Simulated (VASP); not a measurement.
# YTe (Fm-3m) in VASP: single point with PBEsol

Aim: the single point of YTe with PBEsol.

All numbers are computed with VASP 6.6.1; they aren't measurements. Logs are shortened: lines on timing, memory, paths and dates and some standing lists are left out, and cuts for length are marked.

**1. The cell of the first run**

The structure is cubic, space group Fm-3m (No. 225). The conventional cell has a = 6.215 Å, b = 6.215 Å, c = 6.215 Å, α = 90.00°, β = 90.00°, γ = 90.00°. Y (site symmetry m-3m) has 6 Te at 3.11 Å within 4.1 Å. Te (site symmetry m-3m) has 6 Y at 3.11 Å within 4.1 Å.

**2. Single point, PBEsol (volume scaled by 1.06)**

INCAR

```
PREC     = Accurate       # precision mode
ENCUT    = 520            # plane-wave cutoff, eV
EDIFF    = 1E-7           # SCF threshold, eV
ISMEAR   = -1             # smearing method
SIGMA    = 0.05           # smearing width, eV
LREAL    = F              # projectors in reciprocal space
LASPH    = T              # aspherical terms in the spheres
NELM     = 60             # most SCF steps
ALGO     = Normal         # electronic algorithm
ISIF     = 2              # what is computed and relaxed
LWAVE    = F              # write WAVECAR
LCHARG   = F              # write CHGCAR
GGA      = PS             # functional
NBANDS   = 16             # bands
```

KPOINTS

```
Automatic mesh
0
Gamma
  12 12 12
```

POSCAR

```
YTe
1.0
    0.0000000000      3.1072700763      3.1072700763
    3.1072700763      0.0000000000      3.1072700763
    3.1072700763      3.1072700763      0.0000000000
Y Te
1 1
Direct
    0.0000000000      0.0000000000      0.0000000000
    0.5000000000      0.5000000000      0.5000000000
```

Potentials or basis: VASP PAW PBE potentials, release 64 (Y_sv, Te).

On the command line:

```bash
$ cat potpaw_PBE.64/Y_sv/POTCAR potpaw_PBE.64/Te/POTCAR > POTCAR
$ mpirun -np 1 vasp_std > vasp.out
```

OUTCAR:

```text
PREC = Accurate
   ENCUT = 520
   EDIFF = 1E-7
   ISMEAR = -1
   LREAL = F
   LASPH = T
   NELM = 60
   ISIF = 2
   GGA = PS

 ion  position               nearest neighbor table
   1  0.000  0.000  0.000-   2 3.11   2 3.11   2 3.11   2 3.11   2 3.11   2 3.11
   2  0.500  0.500  0.500-   1 3.11   1 3.11   1 3.11   1 3.11   1 3.11   1 3.11

  LATTYP: Found a face centered cubic cell.
 ALAT       =     6.2145401526

  Lattice vectors:

 A1 = (   0.0000000000,   3.1072700763,   3.1072700763)
 A2 = (   3.1072700763,   0.0000000000,   3.1072700763)
 A3 = (   3.1072700763,   3.1072700763,   0.0000000000)

Analysis of symmetry for initial positions (statically):
=====================================================================
 Subroutine PRICEL returns:
 Original cell was already a primitive cell.

 Routine SETGRP: Setting up the symmetry group for a
 face centered cubic supercell.

 Subroutine GETGRP returns: Found 48 space group operations
 (whereof 48 operations were pure point group operations)
 out of a pool of 48 trial point group operations.

The static configuration has the point symmetry O_h .

Analysis of symmetry for dynamics (positions and initial velocities):
=====================================================================
 Subroutine PRICEL returns:
 Original cell was already a primitive cell.

 Routine SETGRP: Setting up the symmetry group for a
 face centered cubic supercell.

 Subroutine GETGRP returns: Found 48 space group operations
 (whereof 48 operations were pure point group operations)
 out of a pool of 48 trial point group operations.

The dynamic configuration has the point symmetry O_h .

 Subroutine INISYM returns: Found 48 space group operations
 (whereof 48 operations are pure point group operations),
 and found     1 'primitive' translations

----------------------------------------------------------------------------------------

                                     Primitive cell

  volume of cell :      60.0022

  direct lattice vectors                    reciprocal lattice vectors
     0.000000000  3.107270076  3.107270076    -0.160912952  0.160912952  0.160912952
     3.107270076  0.000000000  3.107270076     0.160912952 -0.160912952  0.160912952
     3.107270076  3.107270076  0.000000000     0.160912952  0.160912952 -0.160912952

  length of vectors
     4.394343484  4.394343484  4.394343484     0.278709408  0.278709408  0.278709408

  position of ions in fractional coordinates (direct lattice)
     0.000000000  0.000000000  0.000000000
     0.500000000  0.500000000  0.500000000

  ion indices of the primitive-cell ions
   primitive index   ion index
                 1           1
                 2           2

----------------------------------------------------------------------------------------

 KPOINTS: Automatic mesh

Automatic generation of k-mesh.
 Grid dimensions read from file:
 generate k-points for:   12   12   12

 Generating k-lattice:

  Cartesian coordinates                     Fractional coordinates (reciprocal lattice)
    -0.013409413  0.013409413  0.013409413     0.083333333  0.000000000  0.000000000
     0.013409413 -0.013409413  0.013409413     0.000000000  0.083333333  0.000000000
     0.013409413  0.013409413 -0.013409413     0.000000000  0.000000000  0.083333333

  Length of vectors
     0.023225784  0.023225784  0.023225784

  Shift w.r.t. Gamma in fractional coordinates (k-lattice)
     0.000000000  0.000000000  0.000000000

 Subroutine IBZKPT returns following result:
 ===========================================

 Found     72 irreducible k-points:

 Following reciprocal coordinates:
            Coordinates               Weight
  0.000000  0.000000  0.000000      1.000000
  0.083333  0.000000  0.000000      8.000000
  0.166667  0.000000  0.000000      8.000000
  0.250000  0.000000  0.000000      8.000000
  0.333333  0.000000  0.000000      8.000000
  0.416667  0.000000  0.000000      8.000000
[... 16 lines left out ...]
  0.500000  0.166667  0.000000     24.000000
 -0.416667  0.166667  0.000000     24.000000
 [... further k-points ...]
   k-points           NKPTS =     72   k-points in BZ     NKDIM =     72   number of bands    NBANDS=     16
   number of dos      NEDOS =    301   number of ions     NIONS =      2
   total plane-waves  NPLWV =  46656
   dimension x,y,z NGX =    36 NGY =   36 NGZ =   36
   dimension x,y,z NGXF=    72 NGYF=   72 NGZF=   72
   ions per type =               1   1
   NGX,Y,Z   is equivalent  to a cutoff of  13.62, 13.62, 13.62 a.u.
   NGXF,Y,Z  is equivalent  to a cutoff of  27.24, 27.24, 27.24 a.u.
 SYSTEM =  unknown system
   PREC   = accura    normal or accurate (medium, high low for compatibility)
   ISTART =      0    job   : 0-new  1-cont  2-samecut
   ICHARG =      2    charge: 1-file 2-atom 10-const
   ISPIN  =      1    spin polarized calculation?
   LNONCOLLINEAR =      F non collinear calculations
   LSORBIT =      F    spin-orbit coupling
   LASPH  =      T    aspherical Exc in radial PAW
   ENCUT  =  520.0 eV  38.22 Ry    6.18 a.u.   8.17  8.17  8.17*2*pi/ulx,y,z
   NELM   =     60;   NELMIN=  2; NELMDL= -5     # of ELM steps
   EDIFF  = 0.1E-06   stopping-criterion for ELM
   LREAL  =      F    real-space projection
   EDIFFG = 0.1E-05   stopping-criterion for IOM
   NSW    =      0    number of steps for IOM
   IBRION =     -1    ionic relax: 0-MD 1-quasi-New 2-CG
   NFREE  =      0    steps in history (QN), initial steepest desc. (CG)
   ISIF   =      2    stress and relaxation
   ISYM   =      2    0-nonsym 1-usesym 2-fastsym
   POTIM  = 0.5000    time-step for ionic-motion
   TEBEG  =    0.0;   TEEND  =   0.0 temperature during run
   PSTRESS=    0.0 pullay stress
   NELECT =      17.0000    total number of electrons
   NUPDOWN=      -1.0000    fix difference up-down
   EMIN   =  10.00;   EMAX   =-10.00  energy-range for DOS
   EFERMI =   0.00;   METHOD = LEGACY
   ISMEAR =    -1;   SIGMA  =   0.05  broadening in eV -4-tet -1-fermi 0-gaus
   EFERMI_NEDOS =   21; number of points for ismear=-14 and -15
   IALGO  =     38    algorithm
   IMIX   =      4    mixing-type and parameters
     AMIX     =   0.40;   BMIX     =  1.00
     AMIX_MAG =   1.60;   BMIX_MAG =  1.00
  volume/ion in A,a.u.               =      30.00       202.46
  Fermi-wavevector in a.u.,A,eV,Ry     =   1.075232  2.031894 15.730017  1.156124
  Thomas-Fermi vector in A             =   2.211083
   LORBIT       =      0    0 simple, 1 ext, 2 COOP (PROOUT), +10 PAW based schemes
   GGA     = PS    functional components
   LHFCALC =     F    Hartree Fock is set to
   AEXX    =    0.0000 exact exchange contribution
   IVDW    =     0    specifies the selected vdW correction
   LEPSILON=     F    determine dielectric tensor
   LRPA    =     F    only Hartree local field effects (RPA)
 non-spin polarized calculation
  energy-cutoff  :      520.00
  volume of cell :       60.00
 maximum number of plane-waves:      1639
 NGX is ok and might be reduce to    36
   NGX = 17   NGY = 17   NGZ = 17

 number of electron      17.0000000 magnetization

 Free energy of the ion-electron system (eV)
  ---------------------------------------------------
  ext. energy  EPLUGINS =         0.00000000
  ---------------------------------------------------
  free energy    TOTEN  =       -13.04999258 eV

  energy without entropy =      -13.04229661  energy(sigma->0) =      -13.04614460

 E-fermi :   6.4101     XC(G=0):  -9.7904

 val. band max:        6.3996936232   @ k =   0.1667   0.0000   0.0000
 cond. band min:       6.4311536098   @ k =  -0.0833   0.0833   0.0000
 fundamental gap:      0.0314599867
 Fermi energy:         6.4101230495

 k-point     1 :       0.0000    0.0000    0.0000
  band No.  band energies     occupation
      1     -37.4669      2.00000
      2     -17.4640      2.00000
      3     -17.4640      2.00000
      4     -17.4640      2.00000
      5      -6.6637      2.00000
      6       4.1503      2.00000
[... 8 lines left out ...]
     15      11.6024      0.00000
     16      16.2385      0.00000

 k-point     2 :       0.0833    0.0000    0.0000
  band No.  band energies     occupation
      1     -37.4666      2.00000
      2     -17.4715      2.00000
      3     -17.4643      2.00000
      4     -17.4643      2.00000
      5      -6.6080      2.00000
      6       3.6438      2.00000
[... 8 lines left out ...]
     15      11.8227      0.00000
     16      15.0494      0.00000

 k-point     3 :       0.1667    0.0000    0.0000
  band No.  band energies     occupation
      1     -37.4657      2.00000
      2     -17.4918      2.00000
      3     -17.4653      2.00000
      4     -17.4653      2.00000
      5      -6.4501      2.00000
      6       2.6923      2.00000
[... 8 lines left out ...]
     15      12.2831      0.00000
     16      14.0201      0.00000

 k-point     4 :       0.2500    0.0000    0.0000
  band No.  band energies     occupation
      1     -37.4645      2.00000
      2     -17.5192      2.00000
      3     -17.4666      2.00000
      4     -17.4666      2.00000
      5      -6.2182      2.00000
      6       1.7466      2.00000
[... 8 lines left out ...]
     15      12.2547      0.00000
     16      13.4200      0.00000
[... 324 lines left out ...]
 k-point    22 :       0.4167    0.1667    0.0000
  band No.  band energies     occupation
      1     -37.4623      2.00000
      2     -17.5467      2.00000
      3     -17.4796      2.00000
      4     -17.4780      2.00000
      5      -5.8715      2.00000
      6       0.9141      2.00000
[... 8 lines left out ...]
     15      11.5353      0.00000
     16      12.6731      0.00000

 k-point    23 :       0.5000    0.1667    0.0000
  band No.  band energies     occupation
      1     -37.4616      2.00000
      2     -17.5588      2.00000
      3     -17.4841      2.00000
      4     -17.4764      2.00000
      5      -5.7357      2.00000
      6       0.6323      2.00000
[... 8 lines left out ...]
     15      11.5816      0.00000
     16      12.5624      0.00000

 k-point    24 :      -0.4167    0.1667    0.0000
  band No.  band energies     occupation
      1     -37.4615      2.00000
      2     -17.5602      2.00000
      3     -17.4880      2.00000
      4     -17.4732      2.00000
      5      -5.7056      2.00000
      6       0.5662      2.00000
[... 8 lines left out ...]
     15      12.1095      0.00000
     16      12.4480      0.00000

 [... further k-points ...]
[... 5 lines left out ...]
  --------------------------------------------------------------------------------------
  -------------------------------------------------------------------------------------
  Total       -1.4517564     -1.4517564     -1.4517564     -0.0000000     -0.0000000     -0.0000000
  in kB      -38.7647807    -38.7647807    -38.7647807     -0.0000000     -0.0000000     -0.0000000
  external PRESSURE =     -38.7647807 kB  Pullay stress =       0.0000000 kB

 VOLUME and BASIS-vectors are now :
 -----------------------------------------------------------------------------
  energy-cutoff  :      520.00
  volume of cell :       60.00
      direct lattice vectors                 reciprocal lattice vectors
     0.000000000  3.107270076  3.107270076    -0.160912952  0.160912952  0.160912952
     3.107270076  0.000000000  3.107270076     0.160912952 -0.160912952  0.160912952
     3.107270076  3.107270076  0.000000000     0.160912952  0.160912952 -0.160912952

 POSITION                                       TOTAL-FORCE (eV/Angst)
 -----------------------------------------------------------------------------------
      0.00000      0.00000      0.00000        -0.000000      0.000000     -0.000000
      3.10727      3.10727      3.10727         0.000000     -0.000000      0.000000
 -----------------------------------------------------------------------------------
    total drift:                                0.000000      0.000000      0.000000

  FREE ENERGIE OF THE ION-ELECTRON SYSTEM (eV)
  ---------------------------------------------------
  free  energy   TOTEN  =       -13.0499925788 eV

  energy  without entropy=      -13.0422966136  energy(sigma->0) =      -13.04614460
```

It took 53 s on 1 thread of AMD EPYC 9R45 (Zen 5), shared host; peak memory 0.24 GiB.

Results:

```yaml
Free_energy: -13.0500 eV
Pressure: -3.9 GPa
```

Caveat: the PAW data sets were made with another functional, which shifts forces and pressure a little; spin-orbit coupling is left out, which moves the levels of the heavy elements.
